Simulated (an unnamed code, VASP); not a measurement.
# As2O5 (P2_12_12_1): VASP beside the unnamed code

One calculation is typed for both programs; each brings its own data sets. How far apart do they land? Of the first pair: The structure shown is the start of the unnamed-code relaxation below; VASP solves that cell, so the two are compared at the walk's first step.

Method: plane waves, with VASP 6.6.1 beside it; PBEsol, in the unnamed code.

### Step 1. The starting structure

It takes space group P2_12_12_1 (No. 19, orthorhombic). The conventional cell has a = 4.640 Å, b = 8.540 Å, c = 8.675 Å, α = 90.00°, β = 90.00°, γ = 90.00°. Nearest to As lie 4 O at 1.68 to 1.71 Å. Nearest to As lie 6 O at 1.79 to 1.85 Å. Nearest to O lie 2 As at 1.71 to 1.83 Å. Nearest to O lie 2 As at 1.71 to 1.84 Å. Nearest to O lie 2 As at 1.79 to 1.80 Å. Nearest to O lie 2 As at 1.68 to 1.85 Å. Farther neighbours and most contacts between anions are not listed.

### Step 2. The unnamed code: relaxation, PBEsol

The unnamed code runs on its PAW soft_1 files.

The two programs are compared at the cell with which this relaxation starts, whose forces are those of its first step.

File input.yaml:

```yaml
crystal:
  lattice:
    - [4.6401803, 0.0, 0.0]
    - [0.0, 8.5405001, 0.0]
    - [0.0, 0.0, 8.6746628]
  atoms:
    - { symbol: As, position: [0.88164347, 0.03298468, 0.71563474] }
    - { symbol: As, position: [0.38164347, 0.46701532, 0.28436526] }
    - { symbol: As, position: [0.11835653, 0.53298468, 0.78436526] }
    - { symbol: As, position: [0.61835653, 0.96701532, 0.21563474] }
    - { symbol: As, position: [0.87678469, 0.65264858, 0.09830706] }
    - { symbol: As, position: [0.37678469, 0.84735142, 0.90169294] }
    - { symbol: As, position: [0.12321531, 0.15264858, 0.40169294] }
    - { symbol: As, position: [0.62321531, 0.34735142, 0.59830706] }
    - { symbol: O, position: [0.05174837, 0.50549421, 0.97635866] }
    - { symbol: O, position: [0.55174837, 0.99450579, 0.02364134] }
    - { symbol: O, position: [0.94825163, 0.00549421, 0.52364134] }
    - { symbol: O, position: [0.44825163, 0.49450579, 0.47635866] }
    - { symbol: O, position: [0.2054884, 0.72487309, 0.75330884] }
    - { symbol: O, position: [0.7054884, 0.77512691, 0.24669116] }
    - { symbol: O, position: [0.7945116, 0.22487309, 0.74669116] }
    - { symbol: O, position: [0.2945116, 0.27512691, 0.25330884] }
    - { symbol: O, position: [0.89630739, 0.31401138, 0.45460758] }
    - { symbol: O, position: [0.39630739, 0.18598862, 0.54539242] }
    - { symbol: O, position: [0.10369261, 0.81401138, 0.04539242] }
    - { symbol: O, position: [0.60369261, 0.68598862, 0.95460758] }
    - { symbol: O, position: [0.12893961, 0.60582491, 0.25770626] }
    - { symbol: O, position: [0.62893961, 0.89417509, 0.74229374] }
    - { symbol: O, position: [0.87106039, 0.10582491, 0.24229374] }
    - { symbol: O, position: [0.37106039, 0.39417509, 0.75770626] }
    - { symbol: O, position: [0.66835388, 0.48121395, 0.16553569] }
    - { symbol: O, position: [0.16835388, 0.01878605, 0.83446431] }
    - { symbol: O, position: [0.33164612, 0.98121395, 0.33446431] }
    - { symbol: O, position: [0.83164612, 0.51878605, 0.66553569] }
basis:
  ecutwfc: 420
  xc_grid: 2
hamiltonian:
  xc: pbesol
  pseudopotentials: { kind: paw, paw: { folder: soft_1 }, xc_functional: pbe }
kpoints:
  mp_grid: { grid: [6, 3, 3] }
scf:
  occupations: { method: fermi_dirac, width: 0.01 }
  max_iter: 150
output:
  forces: true
  stress: true
relax:
  f_tol: 0.01
  max_steps: 60
  cell: {}
checkpoint:
  write: "../pbesol.run"
  compress: false
  write_wavefunctions: false
  write_every: 100000
```

Started as:

```sh
$ dft run input.yaml --threads 4 --pin off --max-ram 6594MiB --backend cpu --events-out ev --progress --plain --runs-dir out
```

Numbers of over 12 decimals in the logs are rounded to 6 here.

Output:

```text
Engine: dft, aarch64-unknown-linux-gnu
Pseudopotentials: kind: paw
Pseudopotential: As, paw, valence charge 15, recommended cutoff 420 eV (normal), soft_1/As.paw
Pseudopotential: O, paw, valence charge 6, recommended cutoff 420 eV (normal), soft_1/O.paw
Functional definition: PBEsol
  exchange = pbesol_x
  correlation = pbesol_c
Crystal: 28 atoms, lattice volume = 343.772 Å³
Basis set: ecut = 420 eV, 6755 PW (Γ), exchange–correlation on 64×120×120 points (8 copies of the dense FFT grid, shifted against one another)
Bands: 148, of which v1, the nominal top of the filled ones, is band 120 counted from 1 (119 counted from 0)
Symmetry: 4 space group operations
Space group: P212121 (ITA 19), of the structure as read, at distance tolerance 7.0e-5 Å
k-points: 16 of 54 (time reversal used)
Non-local potential: As, projectors of the file, l = 0: 2, l = 1: 2, l = 2: 3, l = 3: 1
Non-local potential: O, projectors of the file, l = 0: 2, l = 1: 2, l = 2: 1
PAW form: soft (Blöchl's): semilocal exchange-correlation on the pseudo side does not see the compensation charge
PAW frozen core: As, regenerated for the run's functional, and the local potential with it (the file was generated under x = pbe(κ = 0.804, μ = 0.219515), c = pbe(β = 0.066725))
PAW frozen core: O, regenerated for the run's functional, and the local potential with it (the file was generated under x = pbe(κ = 0.804, μ = 0.219515), c = pbe(β = 0.066725))
PAW one-centre angular grid: As, 590 points (default); XC on 64 Gauss nodes
PAW one-centre angular grid: O, 110 points (default); XC on 64 Gauss nodes
Initial density: superposition of atomic densities (chi_scale 0.1, normalization cell, long waves kept (reshape's long-wave potential 0.23 eV rms))
Initial wavefunctions: pseudopotential atomic-orbital guess
Functional: x = pbesol(κ = 0.804, μ = 0.123457), c = pbesol(β = 0.046)
SCF iter   1: F=—  HF=-49707.166984 eV  |F-HF|=—  |Δ(HF+E_count)|=         —  Δρ=9.21e-2  dr2=1.79e1  ethr=3.10e-3  ⟨swp⟩=5.8  Hψ=9105  notcnv=0  defer=64
preconditioner: auto → Resta (q_TF=auto, 2.570 Å⁻¹)  ε∞=3.6  [insulator: Δε(μ)=2.691 eV  Ē_g=15.613 eV  σ=0.010 eV  W_gap=1.00  n_scr=90 (ndim 8)  ℏωp=25.3 eV  f_vac=0.148  D(μ)=0.00/eV (n_scr^D=0)  ε∞_Penn≈3.6]
SCF iter   2: F=—  HF=-49702.998454 eV  |F-HF|=—  |Δ(HF+E_count)|=    4.17e0  Δρ=4.13e-2  dr2=2.24e0  ethr=3.10e-3  ⟨swp⟩=2.9  Hψ=4024  notcnv=0  defer=324
SCF iter   3: F=—  HF=-49702.618696 eV  |F-HF|=—  |Δ(HF+E_count)|=   3.80e-1  Δρ=1.53e-2  dr2=4.37e-1  ethr=9.31e-4  ⟨swp⟩=2.0  Hψ=2168  notcnv=0  defer=324
SCF iter   4: F=—  HF=-49702.574921 eV  |F-HF|=—  |Δ(HF+E_count)|=   4.38e-2  Δρ=2.78e-3  dr2=2.02e-2  ethr=1.82e-4  ⟨swp⟩=2.9  Hψ=3968  notcnv=0  defer=324
SCF iter   5: F=—  HF=-49702.576835 eV  |F-HF|=—  |Δ(HF+E_count)|=   1.91e-3  Δρ=1.29e-3  dr2=4.25e-3  ethr=8.40e-6  ⟨swp⟩=2.9  Hψ=4758  notcnv=0  defer=324
SCF iter   6: F=—  HF=-49702.581541 eV  |F-HF|=—  |Δ(HF+E_count)|=   4.71e-3  Δρ=9.03e-4  dr2=2.23e-3  ethr=1.77e-6  ⟨swp⟩=2.1  Hψ=3428  notcnv=0  defer=324
SCF iter   7: F=—  HF=-49702.581341 eV  |F-HF|=—  |Δ(HF+E_count)|=   1.99e-4  Δρ=1.33e-4  dr2=1.04e-4  ethr=9.28e-7  ⟨swp⟩=3.0  Hψ=4174  notcnv=0  defer=324
SCF iter   8: F=—  HF=-49702.581519 eV  |F-HF|=—  |Δ(HF+E_count)|=   1.78e-4  Δρ=6.97e-5  dr2=2.00e-5  ethr=4.33e-8  ⟨swp⟩=2.9  Hψ=4391  notcnv=0  defer=324
SCF iter   9: F=—  HF=-49702.581714 eV  |F-HF|=—  |Δ(HF+E_count)|=   1.95e-4  Δρ=4.69e-5  dr2=6.93e-6  ethr=8.32e-9  ⟨swp⟩=2.0  Hψ=3250  notcnv=0  defer=324
SCF iter  10: F=—  HF=-49702.581716 eV  |F-HF|=—  |Δ(HF+E_count)|=   1.38e-6  Δρ=1.17e-5  dr2=5.73e-7  ethr=2.89e-9  ⟨swp⟩=2.0  Hψ=3065  notcnv=0  defer=324
SCF iter  11: F=—  HF=-49702.581717 eV  |F-HF|=—  |Δ(HF+E_count)|=   9.41e-7  Δρ=7.22e-6  dr2=1.56e-7  ethr=4.17e-11  ⟨swp⟩=5.0  Hψ=8560  notcnv=0
SCF iter  12: F=-49702.581717 eV  HF=-49702.581717 eV  |F-HF|=6.45e-9  |Δ(HF+E_count)|=   4.99e-8  Δρ=2.10e-6  dr2=1.34e-8  ethr=4.17e-11  ⟨swp⟩=4.0  Hψ=8137  notcnv=0
SCF 1 converged in 12 iterations: F = -49702.581717 eV  dr2 = 1.34e-8
  greatest PAW one-centre occupation: 1.000 electrons in one spin orbital (limit 2), on the As atom at site 6 (counted from 0), in its partial waves of l = 2
relax step   1: F+E_penalty+E_count = -49702.58171680 eV  Δ(F+E_penalty+E_count) = +0.000e0 eV  max|allowed force component| = 2.583e-1 eV/Å  Δτ_max = 0.0000 Å  P = +1.861 GPa  Ω = 343.772 Å³  (12 SCF iters, dr2 threshold 1.00e-7 eV, accepted)
[...]
relax step   4: F+E_penalty+E_count = -49702.61999735 eV  Δ(F+E_penalty+E_count) = -1.985e-3 eV  max|allowed force component| = 8.501e-3 eV/Å  Δτ_max = 0.0039 Å  P = +0.002 GPa  Ω = 345.892 Å³  energy of the carried Pulay correction = -6.674e-3 eV  (6 SCF iters, dr2 threshold 5.70e-8 eV, accepted)
[...]
relax step   5: F+E_penalty+E_count = -49702.62605145 eV  Δ(F+E_penalty+E_count) = -6.054e-3 eV  max|allowed force component| = 8.438e-3 eV/Å  Δτ_max = 0.0000 Å  P = +0.033 GPa  Ω = 345.892 Å³  stress off target by 4.07e-2 GPa  SCF on the basis re-selected at this cell (its energy is not comparable with the rows above)  (6 SCF iters)
basis re-selected at this cell: Δ(F+E_penalty+E_count) = -6.054e-3 eV, ΔP = +0.031 GPa vs the last step (what re-selecting the basis moved, of the pressure what is left beyond the Pulay correction that the steps carried, after the strain that the cell walked since its last selection, with what the two solves' SCF thresholds leave and, on support functions, any second-order correction that the steps lacked; it is no m [...]
SCF converged after 6 iterations
Free energy (F): -49702.626051 eV
Harris-Foulkes:  -49702.626051 eV  (|F-HF|=2.47e-10)
Internal energy: -49702.626051 eV  (E = F + TS)
E sigma→0 (E₀):  -49702.626051 eV
Fermi energy:    6.046981 eV
--- Per-component energies (eV) ---
  E_band       = -2888.225885
  E_kinetic    = 4153.405065
  E_local      = -30190.471455  (includes V_loc(G=0)·N_el)
  E_nonlocal   = -2038.235467
  E_hartree    = 14707.059178
  E_xc         = -1961.971786
  E_vxc        = -2390.966062  (∫ρ·V_xc dr)
  E_paw        = -18948.596940  (= ΣΔE_a)
  E_vpaw       = -1836.092150  (= ΣTr[D̂ρ^β])
  E_aug_tail   = 0.015269  (compensation charges beyond the density's cutoff)
  E_ewald      = -15432.267116
  E_core_change = 8.437200  (= ΣΔE_core)
  E_smearing   = -0.000000  (= −TS)
  E_closure    = -0.000000  (closes the sum)
  Σ components = -49702.626051   (vs F -49702.626051, Δ=0.00e0)
--- Forces (eV/Å), atoms counted from 1 ---
  atom   1  As    -0.00085455    -0.00843792     0.00678657
  atom   2  As    -0.00085455     0.00843792    -0.00678657
  atom   3  As     0.00085455    -0.00843792    -0.00678657
  atom   4  As     0.00085455     0.00843792     0.00678657
  atom   5  As     0.00151947    -0.00397793     0.00155212
  atom   6  As     0.00151947     0.00397793    -0.00155212
  atom   7  As    -0.00151947    -0.00397793    -0.00155212
  atom   8  As    -0.00151947     0.00397793     0.00155212
  atom   9  O     -0.00359457     0.00262293     0.00707814
  atom  10  O     -0.00359457    -0.00262293    -0.00707814
  atom  11  O      0.00359457     0.00262293    -0.00707814
  atom  12  O      0.00359457    -0.00262293     0.00707814
  atom  13  O      0.00163602     0.00504890     0.00156864
  atom  14  O      0.00163602    -0.00504890    -0.00156864
  atom  15  O     -0.00163602     0.00504890    -0.00156864
  atom  16  O     -0.00163602    -0.00504890     0.00156864
  atom  17  O     -0.00280765     0.00365972    -0.00247121
  atom  18  O     -0.00280765    -0.00365972     0.00247121
  atom  19  O      0.00280765     0.00365972     0.00247121
  atom  20  O      0.00280765    -0.00365972    -0.00247121
  atom  21  O     -0.00097292    -0.00109090     0.00008577
  atom  22  O     -0.00097292     0.00109090    -0.00008577
  atom  23  O      0.00097292    -0.00109090    -0.00008577
  atom  24  O      0.00097292     0.00109090     0.00008577
  atom  25  O     -0.00154374     0.00138555    -0.00175055
  atom  26  O     -0.00154374    -0.00138555     0.00175055
  atom  27  O      0.00154374     0.00138555     0.00175055
  atom  28  O      0.00154374    -0.00138555    -0.00175055
  max |Σ_I F_I| component: 7.81e-18 eV/Å
--- Stress (GPa, compression-positive) ---
        0.033682      -0.000000      -0.000000
       -0.000000       0.025299       0.000000
       -0.000000       0.000000       0.040706
  P = ⅓ Tr σ = 0.0332 GPa (0.332 kbar)
--- Relaxed structure (4 steps of the walk, 4 accepted, 1 SCFs on fresh bases) ---
  F+E_penalty+E_count = -49702.62605145 eV   max|allowed force component| = 8.438e-3 eV/Å   (the final SCF, on the basis selected at the relaxed cell)
  cell:  # Å, volume = 345.8915 Å³
    - [4.643544, 0, -8.016391807821115e-19]
    - [0, 8.566477, 0]
    - [-1.4986377965858475e-18, 0, 8.695372]
  atoms:
    - { symbol: As, position: [0.881376, 0.033072, 0.715323] }
    - { symbol: As, position: [0.381376, 0.466928, 0.284677] }
    - { symbol: As, position: [0.118624, 0.533072, 0.784677] }
    - { symbol: As, position: [0.618624, 0.966928, 0.215323] }
    - { symbol: As, position: [0.876908, 0.653018, 0.098072] }
    - { symbol: As, position: [0.376908, 0.846982, 0.901928] }
    - { symbol: As, position: [0.123092, 0.153018, 0.401928] }
    - { symbol: As, position: [0.623092, 0.346982, 0.598072] }
    - { symbol: O, position: [0.053071, 0.504549, 0.976901] }
    - { symbol: O, position: [0.553071, 0.995451, 0.023099] }
    - { symbol: O, position: [0.946929, 0.00454899, 0.523099] }
    - { symbol: O, position: [0.446929, 0.495451, 0.476901] }
    - { symbol: O, position: [0.204853, 0.724946, 0.752272] }
    - { symbol: O, position: [0.704853, 0.775054, 0.247728] }
    - { symbol: O, position: [0.795147, 0.224946, 0.747728] }
    - { symbol: O, position: [0.295147, 0.275054, 0.252272] }
    - { symbol: O, position: [0.896513, 0.315563, 0.453232] }
    - { symbol: O, position: [0.396513, 0.184437, 0.546768] }
    - { symbol: O, position: [0.103487, 0.815563, 0.046768] }
    - { symbol: O, position: [0.603487, 0.684437, 0.953232] }
    - { symbol: O, position: [0.129335, 0.606503, 0.259338] }
    - { symbol: O, position: [0.629335, 0.893497, 0.740662] }
    - { symbol: O, position: [0.870665, 0.106503, 0.240662] }
    - { symbol: O, position: [0.370665, 0.393497, 0.759338] }
    - { symbol: O, position: [0.668517, 0.479955, 0.165424] }
    - { symbol: O, position: [0.168517, 0.020045, 0.834576] }
    - { symbol: O, position: [0.331483, 0.979955, 0.334576] }
    - { symbol: O, position: [0.831483, 0.520045, 0.665424] }
```

The job ended after 97 s (4 threads of Arm Neoverse V2, shared host; peak memory 1.5 GiB).

(Part 1 of 3 ends here.)

[Lines on the potential files, build, host, timing and source positions are cut from VASP's logs without a mark.]

[Logs are printed without paths, hosts, clocks, repeated set-up lines and the standing remarks that a program may print on its own settings, such as how far it seeks lower states.]

[Hosts, paths, dates, database ids (printed as entryN), source tags and the programs' standing remarks are cut or masked in the printed files.]

[VASP runs that did not converge can be left out without a line of their own.]
